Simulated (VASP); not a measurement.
# SrAl2H2 (P-3m1) in VASP: a series of runs, part 2 of 2

VASP 6.6.1. The steps go on from the part before.

### 3 Single point, r2SCAN (strain +0.000 along x and y, +0.030 along z)

Contents of POSCAR:

```
SrAl2H2
1.0
    4.5252979390      0.0000000000      0.0000000000
   -2.2626489695      3.9190229748      0.0000000000
    0.0000000000      0.0000000000      4.8630420000
Sr Al H
1 2 2
Direct
    0.0000000000      0.0000000000      0.0000000000
    0.3333333333      0.6666666667      0.4589000000
    0.6666666667      0.3333333333      0.5411000000
    0.3333333333      0.6666666667      0.0976000000
    0.6666666667      0.3333333333      0.9024000000
```

Contents of INCAR.step1:

```
SYSTEM = SrAl2H2
PREC = Accurate ; ENCUT = 520
ISMEAR = 0 ; SIGMA = 0.15
LREAL = .FALSE. ; LASPH = .TRUE.
NELM = 60 ; NBANDS = 17
GGA = PE ; ALGO = Normal
EDIFF = 1E-4 ; LWAVE = .TRUE.
LCHARG = .FALSE.
```

Contents of INCAR.step2:

```
SYSTEM = SrAl2H2
PREC = Accurate ; ENCUT = 520
EDIFF = 1E-6 ; ISMEAR = 0
SIGMA = 0.15 ; LREAL = .FALSE.
LASPH = .TRUE. ; NELM = 60
ALGO = Normal ; ISIF = 2
LWAVE = .FALSE. ; LCHARG = .FALSE.
METAGGA = R2SCAN ; LMIXTAU = .TRUE.
NBANDS = 17 ; ISTART = 1
```

Contents of KPOINTS:

```
Automatic mesh
0
G
  12 12 10
  0 0 0
```

Potentials or basis: VASP PAW PBE potentials, release 64 (Sr_sv, Al, H).

The run is started by

```bash
$ cat potpaw_PBE.64/Sr_sv/POTCAR potpaw_PBE.64/Al/POTCAR potpaw_PBE.64/H/POTCAR > POTCAR
$ cp INCAR.step1 INCAR
$ mpirun -np 1 vasp_std > vasp.out
$ cp INCAR.step2 INCAR
$ mpirun -np 1 vasp_std > vasp.out
```

It took 4.9 min on 1 thread of Intel Xeon 6975P-C (Granite Rapids), shared host; peak memory 0.39 GiB.

It converged, with:

```
Free energy            : -37.3220 eV
Pressure               : -1.4 GPa
Largest force          : 0.397 eV/Å
Band gap on the k mesh : zero (bands 9 and 10 overlap by 0.49 eV)
```

Forces on the atoms (eV/Å):
```
Sr   0.000  0.000  0.000
Al   0.000  0.000 -0.267
Al   0.000  0.000  0.267
H    0.000  0.000  0.397
H    0.000  0.000 -0.397
```

Stress tensor (GPa, compression positive):
```
-0.44  0.00  0.00
 0.00 -0.44  0.00
 0.00  0.00 -3.41
```

Levels at points of the mesh, in eV from the Fermi level:
```
           k point  band 5  band 6  band 7  band 8  band 9  band 10  band 11  band 12  band 13  band 14
(0.00, 0.00, 0.00)   -9.12   -4.58   -3.77   -0.48   -0.48     0.38     2.86     2.86     4.00     4.00
(0.50, 0.00, 0.00)   -7.27   -6.62   -3.16   -2.34   -1.12    -0.15     2.13     2.39     2.91     4.67
(0.00, 0.00, 0.50)   -7.87   -7.18   -2.72    0.34    0.34     1.33     1.33     1.75     2.10     2.10
(0.50, 0.00, 0.50)   -6.90   -6.01   -4.32   -3.98   -1.43     1.49     2.86     4.05     4.79     4.95
```

Caveat: the cell differs from its parent crystal (strain +0.000 along x and y, +0.030 along z); the PAW data sets were made with another functional, which shifts forces and pressure a little.

### 4 Single point, r2SCAN (strain +0.015 along x and y, +0.000 along z)

POSCAR: that of step 3 with these lines changed.

```diff
@@ -2,5 +2,5 @@
 1.0
-    4.5252979390      0.0000000000      0.0000000000
-   -2.2626489695      3.9190229748      0.0000000000
-    0.0000000000      0.0000000000      4.8630420000
+    4.5931774080      0.0000000000      0.0000000000
+   -2.2965887040      3.9778083195      0.0000000000
+    0.0000000000      0.0000000000      4.7214000000
 Sr Al H
```

Contents of INCAR.step1:

```
SYSTEM = SrAl2H2
PREC     = Accurate       ! precision mode
ENCUT    = 520            ! plane-wave cutoff, eV
ISMEAR   = 0              ! smearing method
SIGMA    = 0.15           ! smearing width, eV
LREAL    = .FALSE.        ! projectors in reciprocal space
LASPH    = .TRUE.         ! aspherical terms in the spheres
NELM     = 60             ! most SCF steps
NBANDS   = 17             ! bands
GGA      = PE             ! functional
ALGO     = Normal         ! electronic algorithm
EDIFF    = 1E-4           ! SCF threshold, eV
LWAVE    = .TRUE.         ! write WAVECAR
LCHARG   = .FALSE.        ! write CHGCAR
```

Contents of INCAR.step2:

```
SYSTEM = SrAl2H2
PREC     = Accurate       ! precision mode
ENCUT    = 520            ! plane-wave cutoff, eV
EDIFF    = 1E-6           ! SCF threshold, eV
ISMEAR   = 0              ! smearing method
SIGMA    = 0.15           ! smearing width, eV
LREAL    = .FALSE.        ! projectors in reciprocal space
LASPH    = .TRUE.         ! aspherical terms in the spheres
NELM     = 60             ! most SCF steps
ALGO     = Normal         ! electronic algorithm
ISIF     = 2              ! what is computed and relaxed
LWAVE    = .FALSE.        ! write WAVECAR
LCHARG   = .TRUE.         ! write CHGCAR
METAGGA  = R2SCAN         ! meta-GGA
LMIXTAU  = .TRUE.       
LELF     = .TRUE.         ! ELF
LVHAR    = .TRUE.       
NBANDS   = 17             ! bands
ISTART   = 1
```

KPOINTS is that of step 3.

The run is started by

```bash
$ cat potpaw_PBE.64/Sr_sv/POTCAR potpaw_PBE.64/Al/POTCAR potpaw_PBE.64/H/POTCAR > POTCAR
$ cp INCAR.step1 INCAR
$ mpirun -np 1 vasp_std > vasp.out
$ cp INCAR.step2 INCAR
$ mpirun -np 1 vasp_std > vasp.out
```

It took 5 min on 1 thread of Intel Xeon 6975P-C (Granite Rapids), shared host; peak memory 0.39 GiB.

It converged, with:

* Free energy: -37.3323 eV
* Pressure: -1.5 GPa
* Largest force: 0.066 eV/Å
* Band gap on the k mesh: zero (bands 9 and 10 overlap by 0.34 eV)

Forces in eV/Å, atoms in the order of the input:
```
Sr   0.000  0.000  0.000
Al   0.000  0.000 -0.016
Al   0.000  0.000  0.016
H    0.000  0.000  0.066
H    0.000  0.000 -0.066
```

Stress tensor (GPa, compression positive):
```
-2.10  0.00  0.00
 0.00 -2.10  0.00
 0.00  0.00 -0.38
```

Levels at points of the mesh, in eV from the Fermi level:
```tsv
k point	band 6	band 7	band 8	band 9	band 10	band 11	band 12	band 13
(0.00, 0.00, 0.00)	-4.66	-3.49	-0.64	-0.64	0.41	2.71	2.71	4.02
(0.50, 0.00, 0.00)	-6.71	-3.04	-2.14	-1.19	-0.07	2.27	2.61	2.96
(0.00, 0.00, 0.50)	-7.18	-2.82	0.28	0.28	1.17	1.17	1.60	2.02
(0.50, 0.00, 0.50)	-6.08	-4.33	-3.93	-1.50	1.43	2.98	3.94	4.83
```

Caveat: the cell differs from its parent crystal (strain +0.015 along x and y, +0.000 along z); the PAW data sets were made with another functional, which shifts forces and pressure a little.

### 5 Summary

| cell | gap on the mesh (eV) | pressure (GPa) | largest force (eV/Å) |
| --- | --- | --- | --- |
| a = 4.661, b = 4.661, c = 4.580 Å, angles 90.0, 90.0, 120.0°, 5 atoms | none | -1.3 | 0.36 |
| a = 4.525, b = 4.525, c = 4.863 Å, angles 90.0, 90.0, 120.0°, 5 atoms | none | -1.4 | 0.40 |
| a = 4.593, b = 4.593, c = 4.721 Å, angles 90.0, 90.0, 120.0°, 5 atoms | none | -1.5 | 0.07 |

Alike in all rows: task single point; level r2SCAN; potentials or basis VASP PAW PBE potentials, release 64 (Sr_sv, Al, H); no spin polarisation; k mesh 12 × 12 × 10; cutoff (eV) 520; smearing gaussian 0.15 eV.

Caveats: the PAW data sets were made with another functional, which shifts forces and pressure a little; the stress differs along the axes, from -4 to 3 GPa (at least some runs).

Absolute energies hang on the potentials; compare differences alone.
